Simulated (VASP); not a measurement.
# K3Sr (Fm-3m) in VASP: notebook

K3Sr is run at these levels: r2SCAN; tasks: single point, relaxation of volume and atoms at fixed shape.

Program: VASP 6.6.1. These are calculated values, not measurements. Logs are shortened: lines on timing, memory, paths and dates and some standing lists are left out, and cuts for length are marked.

## 1. The cell of the first run

Symmetry: Fm-3m, No. 225, cubic system. Conventional cell: a = 10.424 Å, b = 10.424 Å, c = 10.424 Å, α = 90.00°, β = 90.00°, γ = 90.00°.

## 2. Single point, r2SCAN

POSCAR reads:

```
K3Sr
1.0
    0.0000000000      5.2121710327      5.2121710327
    5.2121710327      0.0000000000      5.2121710327
    5.2121710327      5.2121710327      0.0000000000
K Sr
3 1
Direct
    0.2500000000      0.2500000000      0.2500000000
    0.7500000000      0.7500000000      0.7500000000
    0.5000000000      0.5000000000      0.5000000000
    0.0000000000      0.0000000000      0.0000000000
```

INCAR.step1 reads:

```
PREC = Accurate
ENCUT = 520
ISMEAR = 0
SIGMA = 0.1
LREAL = F
LASPH = T
NELM = 80
NBANDS = 26
GGA = PE
ALGO = Normal
EDIFF = 1E-4
LWAVE = T
LCHARG = F
```

INCAR.step2 reads:

```
PREC = Accurate
ENCUT = 520
EDIFF = 1E-6
ISMEAR = 0
SIGMA = 0.1
LREAL = F
LASPH = T
NELM = 80
ALGO = Normal
ISIF = 2
LWAVE = F
LCHARG = F
METAGGA = R2SCAN
LMIXTAU = T
NBANDS = 26
ISTART = 1
```

KPOINTS reads:

```
regular mesh
0
Gamma
  4 4 4
```

Potentials or basis: VASP PAW PBE potentials, release 64 (K_sv, Sr_sv).

On the command line:

```bash
cat potpaw_PBE.64/K_sv/POTCAR potpaw_PBE.64/Sr_sv/POTCAR > POTCAR
cp INCAR.step1 INCAR
mpirun -np 1 vasp_std > vasp.out
cp INCAR.step2 INCAR
mpirun -np 1 vasp_std > vasp.out
```

OUTCAR:

```text
PREC = Accurate
   ENCUT = 520
   EDIFF = 1E-6
   ISMEAR = 0
   LREAL = F
   LASPH = T
   NELM = 80
   ISIF = 2
   METAGGA = R2SCAN
   ISTART = 1

 ion  position               nearest neighbor table
   1  0.250  0.250  0.250-
   2  0.750  0.750  0.750-
   3  0.500  0.500  0.500-
   4  0.000  0.000  0.000-

  LATTYP: Found a face centered cubic cell.
 ALAT       =    10.4243420654

  Lattice vectors:

 A1 = (   0.0000000000,   5.2121710327,   5.2121710327)
 A2 = (   5.2121710327,   0.0000000000,   5.2121710327)
 A3 = (   5.2121710327,   5.2121710327,   0.0000000000)

Analysis of symmetry for initial positions (statically):
=====================================================================
 Subroutine PRICEL returns:
 Original cell was already a primitive cell.

 Routine SETGRP: Setting up the symmetry group for a
 face centered cubic supercell.

 Subroutine GETGRP returns: Found 48 space group operations
 (whereof 48 operations were pure point group operations)
 out of a pool of 48 trial point group operations.

The static configuration has the point symmetry O_h .

Analysis of symmetry for dynamics (positions and initial velocities):
=====================================================================
 Subroutine PRICEL returns:
 Original cell was already a primitive cell.

 Routine SETGRP: Setting up the symmetry group for a
 face centered cubic supercell.

 Subroutine GETGRP returns: Found 48 space group operations
 (whereof 48 operations were pure point group operations)
 out of a pool of 48 trial point group operations.

The dynamic configuration has the point symmetry O_h .

 Subroutine INISYM returns: Found 48 space group operations
 (whereof 48 operations are pure point group operations),
 and found     1 'primitive' translations

----------------------------------------------------------------------------------------

                                     Primitive cell

  volume of cell :     283.1953

  direct lattice vectors                    reciprocal lattice vectors
     0.000000000  5.212171033  5.212171033    -0.095929316  0.095929316  0.095929316
     5.212171033  0.000000000  5.212171033     0.095929316 -0.095929316  0.095929316
     5.212171033  5.212171033  0.000000000     0.095929316  0.095929316 -0.095929316

[... 66 lines left out ...]
   LSORBIT =      F    spin-orbit coupling
   LASPH  =      T    aspherical Exc in radial PAW
   ENCUT  =  520.0 eV  38.22 Ry    6.18 a.u.  13.71 13.71 13.71*2*pi/ulx,y,z
   NELM   =     80;   NELMIN=  2; NELMDL=  0     # of ELM steps
   EDIFF  = 0.1E-05   stopping-criterion for ELM
   LREAL  =      F    real-space projection
   EDIFFG = 0.1E-04   stopping-criterion for IOM
   NSW    =      0    number of steps for IOM
   IBRION =     -1    ionic relax: 0-MD 1-quasi-New 2-CG
   NFREE  =      0    steps in history (QN), initial steepest desc. (CG)
   ISIF   =      2    stress and relaxation
   ISYM   =      2    0-nonsym 1-usesym 2-fastsym
   POTIM  = 0.5000    time-step for ionic-motion
   TEBEG  =    0.0;   TEEND  =   0.0 temperature during run
   PSTRESS=    0.0 pullay stress
   NELECT =      37.0000    total number of electrons
   NUPDOWN=      -1.0000    fix difference up-down
   EMIN   =  10.00;   EMAX   =-10.00  energy-range for DOS
   EFERMI =   0.00;   METHOD = LEGACY
   ISMEAR =     0;   SIGMA  =   0.10  broadening in eV -4-tet -1-fermi 0-gaus
   EFERMI_NEDOS =   21; number of points for ismear=-14 and -15
   IALGO  =     38    algorithm
   IMIX   =      4    mixing-type and parameters
     AMIX     =   0.40;   BMIX     =  1.00
     AMIX_MAG =   1.60;   BMIX_MAG =  1.00
  volume/ion in A,a.u.               =      70.80       477.77
  Fermi-wavevector in a.u.,A,eV,Ry     =   0.830705  1.569805  9.388980  0.690071
  Thomas-Fermi vector in A             =   1.943467
   LORBIT       =      0    0 simple, 1 ext, 2 COOP (PROOUT), +10 PAW based schemes
   METAGGA = R2SCAN    functional components
   LHFCALC =     F    Hartree Fock is set to
   AEXX    =    0.0000 exact exchange contribution
   IVDW    =     0    specifies the selected vdW correction
   LEPSILON=     F    determine dielectric tensor
   LRPA    =     F    only Hartree local field effects (RPA)
 non-spin polarized calculation
 Gauss-broadening in eV      SIGMA  =   0.10
  energy-cutoff  :      520.00
  volume of cell :      283.20
 maximum number of plane-waves:      7648
 NGX is ok and might be reduce to    56
   NGX = 27   NGY = 27   NGZ = 27

 number of electron      36.9999998 magnetization

 Free energy of the ion-electron system (eV)
  ---------------------------------------------------
  ext. energy  EPLUGINS =         0.00000000
  ---------------------------------------------------
  free energy    TOTEN  =       -32.70394906 eV

  energy without entropy =      -32.67950396  energy(sigma->0) =      -32.69172651

 E-fermi :   0.1141     XC(G=0):  -6.2800

 val. band max:        0.0865076142   @ k =   0.2500   0.0000   0.0000
 cond. band min:       0.2544819165   @ k =   0.5000   0.5000   0.0000
 fundamental gap:      0.1679743023
 Fermi energy:         0.1141398752

 k-point     1 :       0.0000    0.0000    0.0000
  band No.  band energies     occupation
      1     -39.0328      2.00000
      2     -33.2788      2.00000
      3     -33.1422      2.00000
      4     -33.1413      2.00000
      5     -20.3371      2.00000
      6     -20.3371      2.00000
[... 221 lines left out ...]
     25       2.0397      0.00000
     26       3.3119      0.00000

------------------------ aborting loop because EDIFF is reached ----------------------------------------

  FORCE on cell =-STRESS in cart. coord.  units (eV):
  Direction    XX          YY          ZZ          XY          YZ          ZX
  --------------------------------------------------------------------------------------
  -------------------------------------------------------------------------------------
  Total       -0.0149976     -0.0149976     -0.0149976     -0.0000000      0.0000000     -0.0000000
  in kB       -0.0848490     -0.0848490     -0.0848490     -0.0000000      0.0000000     -0.0000000
  external PRESSURE =      -0.0848490 kB  Pullay stress =       0.0000000 kB

 VOLUME and BASIS-vectors are now :
 -----------------------------------------------------------------------------
  energy-cutoff  :      520.00
  volume of cell :      283.20
      direct lattice vectors                 reciprocal lattice vectors
     0.000000000  5.212171033  5.212171033    -0.095929316  0.095929316  0.095929316
     5.212171033  0.000000000  5.212171033     0.095929316 -0.095929316  0.095929316
     5.212171033  5.212171033  0.000000000     0.095929316  0.095929316 -0.095929316

 POSITION                                       TOTAL-FORCE (eV/Angst)
 -----------------------------------------------------------------------------------
      2.60609      2.60609      2.60609         0.000000     -0.000000     -0.000000
      7.81826      7.81826      7.81826        -0.000000      0.000000      0.000000
      5.21217      5.21217      5.21217        -0.000000      0.000000      0.000000
      0.00000      0.00000      0.00000        -0.000000      0.000000      0.000000
 -----------------------------------------------------------------------------------
    total drift:                                0.000000      0.000000      0.000000

  FREE ENERGIE OF THE ION-ELECTRON SYSTEM (eV)
  ---------------------------------------------------
  free  energy   TOTEN  =       -32.7039490621 eV

  energy  without entropy=      -32.6795039616  energy(sigma->0) =      -32.69172651
```

It took 3.2 min on 1 thread of Intel Xeon Platinum 8488C (Sapphire Rapids), shared host; peak memory 0.48 GiB.

What came out:

* Free energy: -32.7039 eV
* Pressure: 0.0 GPa
* Band gap on the k mesh: zero (an odd number of electrons leaves a band half filled)

Levels at points of the mesh, in eV from the Fermi level:
```csv
k point,band 16,band 17,band 18,band 19,band 20,band 21
"(0.00, 0.00, 0.00)",-15.96,-2.64,0.97,0.97,0.97,1.12
"(0.50, 0.00, 0.00)",-15.96,-1.64,-1.13,0.84,0.84,1.05
"(0.50, 0.50, 0.00)",-15.96,-1.28,-0.82,0.14,0.25,0.51
```

Caveat: the PAW data sets were made with another functional, which shifts forces and pressure a little.

## 3. Relaxation of volume and atoms at fixed shape, r2SCAN

This run uses another cell than the first one, of 68.93 Å³/atom.

POSCAR reads:

```
K3Sr
1.0
    0.0000000000      5.1658600000      5.1658600000
    5.1658600000      0.0000000000      5.1658600000
    5.1658600000      5.1658600000      0.0000000000
K Sr
3 1
Direct
    0.2500000000      0.2500000000      0.2500000000
    0.7500000000      0.7500000000      0.7500000000
    0.5000000000      0.5000000000      0.5000000000
    0.0000000000      0.0000000000      0.0000000000
```

INCAR.step1 reads:

```
PREC = Accurate ; ENCUT = 600
ISMEAR = 0 ; SIGMA = 0.1
LREAL = False ; LASPH = True
NELM = 80 ; GGA = PE
ALGO = Normal ; EDIFF = 1E-4
LWAVE = True ; LCHARG = False
```

INCAR.step2 reads:

```
PREC = Accurate ; ENCUT = 600
EDIFF = 1E-6 ; ISMEAR = 0
SIGMA = 0.1 ; LREAL = False
LASPH = True ; NELM = 80
ALGO = Normal ; ISIF = 8
LWAVE = False ; LCHARG = False
METAGGA = R2SCAN ; LMIXTAU = True
IBRION = 2 ; NSW = 60
EDIFFG = -0.02 ; ISTART = 1
```

KPOINTS reads:

```
Automatic mesh
0
Gamma
  4 4 4
```

Potentials or basis: VASP PAW PBE potentials, release 64 (K_sv, Sr_sv).

On the command line:

```bash
cat potpaw_PBE.64/K_sv/POTCAR potpaw_PBE.64/Sr_sv/POTCAR > POTCAR
cp INCAR.step1 INCAR
mpirun -np 1 vasp_std > vasp.out
cp INCAR.step2 INCAR
mpirun -np 1 vasp_std > vasp.out
```

It took 8.1 min on 1 thread of Intel Xeon Platinum 8488C (Sapphire Rapids), shared host; peak memory 0.6 GiB.

The run converged. Its results:

```yaml
Free_energy: -32.7065 eV
Relaxed_volume: 70.84 Å³/atom
Relaxed_cell: a = 7.373 Å, b = 7.373 Å, c = 7.373 Å, α = 60.00°, β = 60.00°, γ = 60.00°
Space_group_after_relaxing_to_0.1_Å: Fm-3m (No. 225)
Energy_gained_by_relaxing: 0.9 meV/atom
Ionic_steps: 3
Pressure_after_relaxing: 0.0 GPa
Band_gap_on_the_k_mesh: zero (an odd number of electrons leaves a band half filled)
```

The path:
| step | energy change (eV) | largest force (eV/Å) | pressure (GPa) | volume (Å³) |
| --- | --- | --- | --- | --- |
| 1 | 0.0000 | 0.0000 | 0.15 | 275.71 |
| 2 | -0.0019 | 0.0000 | 0.10 | 278.25 |
| 3 | -0.0035 | 0.0000 | 0.00 | 283.37 |

Final structure:
```
K Sr
1.0
     0.00000    5.21322    5.21322
     5.21322    0.00000    5.21322
     5.21322    5.21322    0.00000
K Sr
3 1
Direct
  0.25000 0.25000 0.25000
  0.75000 0.75000 0.75000
  0.50000 0.50000 0.50000
  0.00000 0.00000 0.00000
```

Levels at points of the mesh, in eV from the Fermi level:
```tsv
k point	band 14	band 15	band 16	band 17	band 18	band 19	band 20	band 21	band 22
(0.00, 0.00, 0.00)	-15.96	-15.96	-15.96	-2.64	0.97	0.97	0.97	1.12	1.12
(0.50, 0.00, 0.00)	-15.97	-15.97	-15.97	-1.64	-1.13	0.84	0.84	1.05	1.05
(0.50, 0.50, 0.00)	-15.96	-15.96	-15.96	-1.28	-0.82	0.14	0.25	0.51	0.51
```

Caveat: the PAW data sets were made with another functional, which shifts forces and pressure a little.
